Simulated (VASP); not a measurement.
# Be3Pd (I4/mmm) in VASP: notebook, part 2 of 2

VASP 6.6.1. Earlier steps stand in the parts before.

### Step 4. Single point, r2SCAN

This run uses another cell than the first one, of 9.43 Å³/atom.

Contents of POSCAR:

```
Be3Pd
1.0
   -1.6321637151      1.6321637151      3.5406621028
    1.6321637151     -1.6321637151      3.5406621028
    1.6321637151      1.6321637151     -3.5406621028
Be Pd
3 1
Direct
    0.7500000000      0.2500000000      0.5000000000
    0.2500000000      0.7500000000      0.5000000000
    0.5000000000      0.5000000000      0.0000000000
    0.0000000000      0.0000000000      0.0000000000
```

Contents of INCAR.step1:

```
ALGO = Normal ; EDIFF = 1E-4
ENCUT = 520 ; GGA = PE
ISMEAR = 1 ; LASPH = True
LCHARG = False ; LREAL = False
LWAVE = True ; NBANDS = 16
NELM = 100 ; PREC = Accurate
SIGMA = 0.1
```

Contents of INCAR.step2:

```
ALGO = Normal ; EDIFF = 1E-6
ENCUT = 520 ; ISIF = 2
ISMEAR = 1 ; ISTART = 1
LASPH = True ; LCHARG = False
LMIXTAU = True ; LREAL = False
LWAVE = False ; METAGGA = R2SCAN
NBANDS = 16 ; NELM = 100
PREC = Accurate ; SIGMA = 0.1
```

Contents of KPOINTS:

```
k-points
0
Gamma
  10 10 10
```

Potentials or basis: VASP PAW PBE potentials, release 64 (Be, Pd).

Run with:

```sh
cat potpaw_PBE.64/Be/POTCAR potpaw_PBE.64/Pd/POTCAR > POTCAR
cp INCAR.step1 INCAR
mpirun -np 1 vasp_std > vasp.out
cp INCAR.step2 INCAR
mpirun -np 1 vasp_std > vasp.out
```

OUTCAR:

```text
EDIFF = 1E-6
   ENCUT = 520
   ISIF = 2
   ISMEAR = 1
   ISTART = 1
   LASPH = True
   LREAL = False
   METAGGA = R2SCAN
   NELM = 100
   PREC = Accurate

 ion  position               nearest neighbor table
   1  0.750  0.250  0.500-   2 2.31   2 2.31   2 2.31   2 2.31   4 2.41   4 2.41   4 2.41   4 2.41

   2  0.250  0.750  0.500-   1 2.31   1 2.31   1 2.31   1 2.31   4 2.41   4 2.41   4 2.41   4 2.41

   3  0.500  0.500  0.000-   4 2.31   4 2.31   4 2.31   4 2.31
   4  0.000  0.000  0.000-   3 2.31   3 2.31   3 2.31   3 2.31   2 2.41   1 2.41   2 2.41   2 2.41
                             1 2.41   1 2.41   2 2.41   1 2.41

  LATTYP: Found a body centered tetragonal cell.
 ALAT       =     3.2643274302
 C/A-ratio  =     2.1693057320

  Lattice vectors:

 A1 = (  -1.6321637151,   1.6321637151,   3.5406621028)
 A2 = (   1.6321637151,  -1.6321637151,   3.5406621028)
 A3 = (   1.6321637151,   1.6321637151,  -3.5406621028)

Analysis of symmetry for initial positions (statically):
=====================================================================
 Subroutine PRICEL returns:
 Original cell was already a primitive cell.

 Routine SETGRP: Setting up the symmetry group for a
 body centered tetragonal supercell.

 Subroutine GETGRP returns: Found 16 space group operations
 (whereof 16 operations were pure point group operations)
 out of a pool of 16 trial point group operations.

The static configuration has the point symmetry D_4h.

Analysis of symmetry for dynamics (positions and initial velocities):
=====================================================================
 Subroutine PRICEL returns:
 Original cell was already a primitive cell.

 Routine SETGRP: Setting up the symmetry group for a
 body centered tetragonal supercell.
[... 126 lines left out ...]
   IALGO  =     38    algorithm
   IMIX   =      4    mixing-type and parameters
     AMIX     =   0.40;   BMIX     =  1.00
     AMIX_MAG =   1.60;   BMIX_MAG =  1.00
  volume/ion in A,a.u.               =       9.43        63.65
  Fermi-wavevector in a.u.,A,eV,Ry     =   1.229960  2.324287 20.582903  1.512801
  Thomas-Fermi vector in A             =   2.364827
   LORBIT       =      0    0 simple, 1 ext, 2 COOP (PROOUT), +10 PAW based schemes
   METAGGA = R2SCAN    functional components
   LHFCALC =     F    Hartree Fock is set to
   AEXX    =    0.0000 exact exchange contribution
   IVDW    =     0    specifies the selected vdW correction
   LEPSILON=     F    determine dielectric tensor
   LRPA    =     F    only Hartree local field effects (RPA)
 non-spin polarized calculation
 Methfessel and Paxton  Order N= 1 SIGMA  =   0.10
  energy-cutoff  :      520.00
  volume of cell :       37.73
 maximum number of plane-waves:      1029
   NGX = 15   NGY = 15   NGZ = 15

 number of electron      16.0000003 magnetization

 Free energy of the ion-electron system (eV)
  ---------------------------------------------------
  ext. energy  EPLUGINS =         0.00000000
  ---------------------------------------------------
  free energy    TOTEN  =       -37.20593935 eV

  energy without entropy =      -37.20651700  energy(sigma->0) =      -37.20613190

 E-fermi :   8.6468     XC(G=0): -12.6252

 val. band max:        8.6344519082   @ k =  -0.3000  -0.3000   0.1000
 cond. band min:       8.7279360194   @ k =  -0.4000   0.5000   0.4000
 fundamental gap:      0.0934841112
 Fermi energy:         8.6468064455

 k-point     1 :       0.0000    0.0000    0.0000
  band No.  band energies     occupation
      1      -2.3562      2.00000
      2       2.8581      2.00000
      3       3.2725      2.00000
      4       3.7602      2.00000
      5       3.7602      2.00000
      6       4.8291      2.00000
[... 433 lines left out ...]
      3       3.2877      2.00000
      4       3.5517      2.00000
      5       3.9357      2.00000
      6       4.2638      2.00000
[... 8 lines left out ...]
     15      21.5491      0.00000
     16      22.1938      0.00000

 [... further k-points ...]

------------------------ aborting loop because EDIFF is reached ----------------------------------------

  FORCE on cell =-STRESS in cart. coord.  units (eV):
  Direction    XX          YY          ZZ          XY          YZ          ZX
  --------------------------------------------------------------------------------------
  -------------------------------------------------------------------------------------
  Total        1.7725422      1.7725422      1.6812814      0.0000000     -0.0000000      0.0000000
  in kB       75.2723130     75.2723130     71.3968536      0.0000000     -0.0000000      0.0000000
  external PRESSURE =      73.9804932 kB  Pullay stress =       0.0000000 kB

 VOLUME and BASIS-vectors are now :
 -----------------------------------------------------------------------------
  energy-cutoff  :      520.00
  volume of cell :       37.73
      direct lattice vectors                 reciprocal lattice vectors
    -1.632163715  1.632163715  3.540662103     0.000000000  0.306341818  0.141216525
     1.632163715 -1.632163715  3.540662103     0.306341818  0.000000000  0.141216525
     1.632163715  1.632163715 -3.540662103     0.306341818  0.306341818  0.000000000

 POSITION                                       TOTAL-FORCE (eV/Angst)
 -----------------------------------------------------------------------------------
      0.00000      1.63216      1.77033        -0.000000     -0.000000      0.000000
      1.63216      0.00000      1.77033         0.000000     -0.000000     -0.000000
      0.00000      0.00000      3.54066        -0.000000      0.000000     -0.000000
      0.00000      0.00000      0.00000        -0.000000      0.000000     -0.000000
 -----------------------------------------------------------------------------------
    total drift:                                0.000000     -0.000000     -0.000000

  FREE ENERGIE OF THE ION-ELECTRON SYSTEM (eV)
  ---------------------------------------------------
  free  energy   TOTEN  =       -37.2059393476 eV

  energy  without entropy=      -37.2065170018  energy(sigma->0) =      -37.20613190
```

OUTCAR.step1:

```text
EDIFF = 1E-4
   ENCUT = 520
   GGA = PE
   ISMEAR = 1
[... 688 lines left out ...]
      0.00000      1.63216      1.77033        -0.000000     -0.000000     -0.000000
      1.63216      0.00000      1.77033         0.000000      0.000000      0.000000
      0.00000      0.00000      3.54066        -0.000000     -0.000000     -0.000000
      0.00000      0.00000      0.00000        -0.000000     -0.000000     -0.000000
 -----------------------------------------------------------------------------------
    total drift:                                0.000000     -0.000000     -0.000000

  FREE ENERGIE OF THE ION-ELECTRON SYSTEM (eV)
  ---------------------------------------------------
  free  energy   TOTEN  =       -17.7047969614 eV

  energy  without entropy=      -17.7049854177  energy(sigma->0) =      -17.70485978
```

OSZICAR.step1:

```text
N       E                     dE             d eps       ncg     rms          rms(c)
DAV:   1     0.524083040275E+02    0.52408E+02   -0.68823E+03  3264   0.894E+02
DAV:   2    -0.180777027697E+02   -0.70486E+02   -0.63644E+02  4280   0.193E+02
DAV:   3    -0.196358740050E+02   -0.15582E+01   -0.15476E+01  4320   0.285E+01
DAV:   4    -0.196513789832E+02   -0.15505E-01   -0.15503E-01  3952   0.341E+00
DAV:   5    -0.196517731703E+02   -0.39419E-03   -0.39418E-03  4312   0.491E-01    0.134E+01
DAV:   6    -0.183461675007E+02    0.13056E+01   -0.89648E+00  3504   0.351E+01    0.568E+00
DAV:   7    -0.177416174643E+02    0.60455E+00   -0.16062E+00  3296   0.157E+01    0.135E+00
DAV:   8    -0.177165649870E+02    0.25052E-01   -0.50206E-02  4016   0.164E+00    0.878E-01
DAV:   9    -0.177048351941E+02    0.11730E-01   -0.73996E-03  3920   0.114E+00    0.681E-02
DAV:  10    -0.177047969614E+02    0.38233E-04   -0.54041E-04  4072   0.233E-01
   1 F= -.17704797E+02 E0= -.17704860E+02  d E =0.188456E-03
```

Wall time 89 s (1 thread of Intel Xeon 6975P-C (Granite Rapids), shared host); peak memory 0.21 GiB.

Results:

```
Free energy            : -37.2059 eV
Pressure               : 7.4 GPa
Band gap on the k mesh : zero (bands 8 and 9 overlap by 5.28 eV)
```

Stress tensor (GPa, compression positive):
```
7.53 0.00 0.00
0.00 7.53 0.00
0.00 0.00 7.14
```

Levels at points of the mesh, in eV from the Fermi level:
```tsv
k point	band 5	band 6	band 7	band 8	band 9	band 10	band 11	band 12
(0.00, 0.00, 0.00)	-4.89	-3.82	-2.06	3.68	3.68	4.43	4.43	6.14
(0.50, 0.00, 0.00)	-4.45	-4.12	-2.51	-1.04	1.62	4.68	6.11	7.80
(0.50, 0.50, 0.00)	-4.13	-3.85	-2.98	-2.87	-1.13	4.14	4.24	6.50
(0.50, 0.50, 0.50)	-3.96	-3.96	-3.77	-0.32	-0.32	7.13	8.52	9.02
```

Caveat: the cell stands under pressure; the PAW data sets were made with another functional, which shifts forces and pressure a little.

### Step 5. Single point, r2SCAN

This run uses another cell than the first one, of 9.68 Å³/atom.

Contents of POSCAR:

```
Be3Pd
1.0
   -1.6463571555      1.6463571555      3.5714520144
    1.6463571555     -1.6463571555      3.5714520144
    1.6463571555      1.6463571555     -3.5714520144
Be Pd
3 1
Direct
    0.7500000000      0.2500000000      0.5000000000
    0.2500000000      0.7500000000      0.5000000000
    0.5000000000      0.5000000000      0.0000000000
    0.0000000000      0.0000000000      0.0000000000
```

Contents of INCAR.step1:

```
PREC = Accurate ; ENCUT = 520
ISMEAR = 1 ; SIGMA = 0.1
LREAL = False ; LASPH = True
NELM = 100 ; NBANDS = 16
GGA = PE ; ALGO = Normal
EDIFF = 1E-4 ; LWAVE = True
LCHARG = False
```

Contents of INCAR.step2:

```
PREC = Accurate ; ENCUT = 520
EDIFF = 1E-7 ; ISMEAR = 1
SIGMA = 0.1 ; LREAL = False
LASPH = True ; NELM = 100
ALGO = Normal ; ISIF = 2
LWAVE = False ; LCHARG = False
METAGGA = R2SCAN ; LMIXTAU = True
NBANDS = 16 ; ISTART = 1
```

Contents of KPOINTS:

```
Automatic mesh
0
Gamma
  10 10 10
```

Run with:

```sh
cat potpaw_PBE.64/Be/POTCAR potpaw_PBE.64/Pd/POTCAR > POTCAR
cp INCAR.step1 INCAR
mpirun -np 1 vasp_std > vasp.out
cp INCAR.step2 INCAR
mpirun -np 1 vasp_std > vasp.out
```

It took 1.8 min on 1 thread of Intel Xeon 6975P-C (Granite Rapids), shared host; peak memory 0.22 GiB.

The run converged. Its results:

| Item | Value |
| --- | --- |
| Free energy | -37.2372 eV |
| Pressure | 2.8 GPa |
| Band gap on the k mesh | zero (bands 8 and 9 overlap by 5.23 eV) |

Stress tensor (GPa, compression positive):
```
2.85 0.00 0.00
0.00 2.85 0.00
0.00 0.00 2.58
```

Levels at points of the mesh, in eV from the Fermi level:
```
           k point  band 4  band 5  band 6  band 7  band 8  band 9  band 10  band 11  band 12  band 13
(0.00, 0.00, 0.00)   -4.76   -4.76   -3.74   -1.99    3.65    3.65     4.34     4.34     6.07     6.30
(0.50, 0.00, 0.00)   -5.06   -4.35   -4.03   -2.48   -1.03    1.57     4.63     5.99     7.71     9.47
(0.50, 0.50, 0.00)   -4.59   -4.07   -3.75   -2.93   -2.80   -1.14     3.99     4.07     6.42     7.84
(0.50, 0.50, 0.50)   -3.88   -3.87   -3.87   -3.69   -0.28   -0.28     7.00     8.44     8.91     8.91
```

Caveat: the PAW data sets were made with another functional, which shifts forces and pressure a little.

### Step 6. Single point, r2SCAN

This run uses another cell than the first one, of 9.93 Å³/atom.

Contents of POSCAR:

```
Be3Pd
1.0
   -1.6603100000      1.6603100000      3.6017200000
    1.6603100000     -1.6603100000      3.6017200000
    1.6603100000      1.6603100000     -3.6017200000
Be Pd
3 1
Direct
    0.7500000000      0.2500000000      0.5000000000
    0.2500000000      0.7500000000      0.5000000000
    0.5000000000      0.5000000000      0.0000000000
    0.0000000000      0.0000000000      0.0000000000
```

Contents of INCAR.step1:

```
ALGO     = Normal         # electronic algorithm
EDIFF    = 1E-4           # SCF threshold, eV
ENCUT    = 520            # plane-wave cutoff, eV
GGA      = PE             # functional
ISMEAR   = 1              # smearing method
LASPH    = True           # aspherical terms in the spheres
LCHARG   = False          # write CHGCAR
LREAL    = False          # projectors in reciprocal space
LWAVE    = True           # write WAVECAR
NBANDS   = 16             # bands
NELM     = 60             # most SCF steps
PREC     = Accurate       # precision mode
SIGMA    = 0.1            # smearing width, eV
```

Contents of INCAR.step2:

```
ALGO     = Normal         # electronic algorithm
EDIFF    = 1E-6           # SCF threshold, eV
ENCUT    = 520            # plane-wave cutoff, eV
ISIF     = 2              # what is computed and relaxed
ISMEAR   = 1              # smearing method
ISTART   = 1            
LASPH    = True           # aspherical terms in the spheres
LCHARG   = False          # write CHGCAR
LMIXTAU  = True         
LREAL    = False          # projectors in reciprocal space
LWAVE    = False          # write WAVECAR
METAGGA  = R2SCAN         # meta-GGA
NBANDS   = 16             # bands
NELM     = 60             # most SCF steps
PREC     = Accurate       # precision mode
SIGMA    = 0.1            # smearing width, eV
```

Contents of KPOINTS:

```
k-points
0
Gamma
  10 10 10
```

Potentials or basis: VASP PAW PBE potentials, release 64 (Be, Pd).

Run with:

```sh
cat potpaw_PBE.64/Be/POTCAR potpaw_PBE.64/Pd/POTCAR > POTCAR
cp INCAR.step1 INCAR
mpirun -np 1 vasp_std > vasp.out
cp INCAR.step2 INCAR
mpirun -np 1 vasp_std > vasp.out
```

OUTCAR:

```text
EDIFF = 1E-6
   ENCUT = 520
   ISIF = 2
   ISMEAR = 1
   ISTART = 1
   LASPH = True
   LREAL = False
   METAGGA = R2SCAN
   NELM = 60
   PREC = Accurate

 ion  position               nearest neighbor table
   1  0.750  0.250  0.500-   2 2.35   2 2.35   2 2.35   2 2.35   4 2.45   4 2.45   4 2.45   4 2.45

   2  0.250  0.750  0.500-   1 2.35   1 2.35   1 2.35   1 2.35   4 2.45   4 2.45   4 2.45   4 2.45

   3  0.500  0.500  0.000-   4 2.35   4 2.35   4 2.35   4 2.35
   4  0.000  0.000  0.000-   3 2.35   3 2.35   3 2.35   3 2.35   2 2.45   1 2.45   2 2.45   2 2.45
                             1 2.45   1 2.45   2 2.45   1 2.45

  LATTYP: Found a body centered tetragonal cell.
 ALAT       =     3.3206200000
 C/A-ratio  =     2.1693057321

  Lattice vectors:

 A1 = (  -1.6603100000,   1.6603100000,   3.6017200000)
 A2 = (   1.6603100000,  -1.6603100000,   3.6017200000)
 A3 = (   1.6603100000,   1.6603100000,  -3.6017200000)

Analysis of symmetry for initial positions (statically):
=====================================================================
 Subroutine PRICEL returns:
[... 178 lines left out ...]
 cond. band min:       8.0666307340   @ k =  -0.4000  -0.4000   0.4000
 fundamental gap:      0.0470107911
 Fermi energy:         8.0595631038

 k-point     1 :       0.0000    0.0000    0.0000
  band No.  band energies     occupation
      1      -2.6138      2.00000
      2       2.5862      2.00000
      3       2.9403      2.00000
      4       3.4105      2.00000
      5       3.4105      2.00000
      6       4.3993      2.00000
[... 433 lines left out ...]
      3       2.9313      2.00000
      4       3.2053      2.00000
      5       3.5719      2.00000
      6       3.8670      2.00000
[... 8 lines left out ...]
     15      20.5365      0.00000
     16      21.0828      0.00000

 [... further k-points ...]

------------------------ aborting loop because EDIFF is reached ----------------------------------------

  FORCE on cell =-STRESS in cart. coord.  units (eV):
  Direction    XX          YY          ZZ          XY          YZ          ZX
  --------------------------------------------------------------------------------------
  -------------------------------------------------------------------------------------
  Total       -0.3176207     -0.3176207     -0.3643529      0.0000000      0.0000000      0.0000000
  in kB      -12.8135973    -12.8135973    -14.6988904      0.0000000      0.0000000      0.0000000
  external PRESSURE =     -13.4420284 kB  Pullay stress =       0.0000000 kB

 VOLUME and BASIS-vectors are now :
 -----------------------------------------------------------------------------
  energy-cutoff  :      520.00
  volume of cell :       39.71
      direct lattice vectors                 reciprocal lattice vectors
    -1.660310000  1.660310000  3.601720000     0.000000000  0.301148581  0.138822563
     1.660310000 -1.660310000  3.601720000     0.301148581  0.000000000  0.138822563
     1.660310000  1.660310000 -3.601720000     0.301148581  0.301148581  0.000000000

 POSITION                                       TOTAL-FORCE (eV/Angst)
 -----------------------------------------------------------------------------------
      0.00000      1.66031      1.80086        -0.000000      0.000000      0.000000
      1.66031      0.00000      1.80086         0.000000     -0.000000      0.000000
      0.00000      0.00000      3.60172         0.000000      0.000000     -0.000000
      0.00000      0.00000      0.00000         0.000000      0.000000     -0.000000
 -----------------------------------------------------------------------------------
    total drift:                                0.000000     -0.000000     -0.000000

  FREE ENERGIE OF THE ION-ELECTRON SYSTEM (eV)
  ---------------------------------------------------
  free  energy   TOTEN  =       -37.2414027687 eV

  energy  without entropy=      -37.2422798372  energy(sigma->0) =      -37.24169512
```

OSZICAR.step1:

```text
N       E                     dE             d eps       ncg     rms          rms(c)
DAV:   1     0.519438278530E+02    0.51944E+02   -0.68253E+03  3264   0.887E+02
DAV:   2    -0.178786272970E+02   -0.69822E+02   -0.62495E+02  4104   0.189E+02
DAV:   3    -0.194891470755E+02   -0.16105E+01   -0.15999E+01  4464   0.288E+01
DAV:   4    -0.195048298763E+02   -0.15683E-01   -0.15680E-01  3720   0.340E+00
DAV:   5    -0.195052353249E+02   -0.40545E-03   -0.40544E-03  4440   0.502E-01    0.122E+01
DAV:   6    -0.184091722284E+02    0.10961E+01   -0.87413E+00  3496   0.340E+01    0.581E+00
DAV:   7    -0.177852566415E+02    0.62392E+00   -0.16016E+00  3304   0.155E+01    0.119E+00
DAV:   8    -0.177642613773E+02    0.20995E-01   -0.55451E-02  4016   0.172E+00    0.819E-01
DAV:   9    -0.177535513389E+02    0.10710E-01   -0.79934E-03  3904   0.113E+00    0.706E-02
DAV:  10    -0.177534926817E+02    0.58657E-04   -0.51669E-04  4056   0.236E-01
   1 F= -.17753493E+02 E0= -.17753681E+02  d E =0.565501E-03
```

Wall time 1.7 min (1 thread of Intel Xeon 6975P-C (Granite Rapids), shared host); peak memory 0.22 GiB.

Results:

```yaml
Free_energy: -37.2414 eV
Pressure: -1.3 GPa
Band_gap_on_the_k_mesh: zero (bands 8 and 9 overlap by 5.18 eV)
```

Caveat: the PAW data sets were made with another functional, which shifts forces and pressure a little.

### Step 7. Overview

| cell | gap on the mesh (eV) | pressure (GPa) |
| --- | --- | --- |
| a = 4.151 Å, angles 134.6, 134.6, 66.2°, 4 atoms | none | 18.7 |
| a = 4.189 Å, angles 134.6, 134.6, 66.2°, 4 atoms | none | 12.7 |
| a = 4.227 Å, angles 134.6, 134.6, 66.2°, 4 atoms | none | 7.4 |
| a = 4.263 Å, angles 134.6, 134.6, 66.2°, 4 atoms | none | 2.8 |
| a = 4.299 Å, angles 134.6, 134.6, 66.2°, 4 atoms | none | -1.3 |

Alike in all rows: task single point; level r2SCAN; potentials or basis VASP PAW PBE potentials, release 64 (Be, Pd); no spin polarisation; k mesh 10 × 10 × 10; cutoff (eV) 520; smearing methfessel-paxton 0.1 eV.

Caveats: the PAW data sets were made with another functional, which shifts forces and pressure a little; the cell stands under pressure (at least some runs).

Absolute energies hang on the potentials; compare differences alone.

The gap in the log of VASP goes by the Fermi energy; the results here count the filled bands.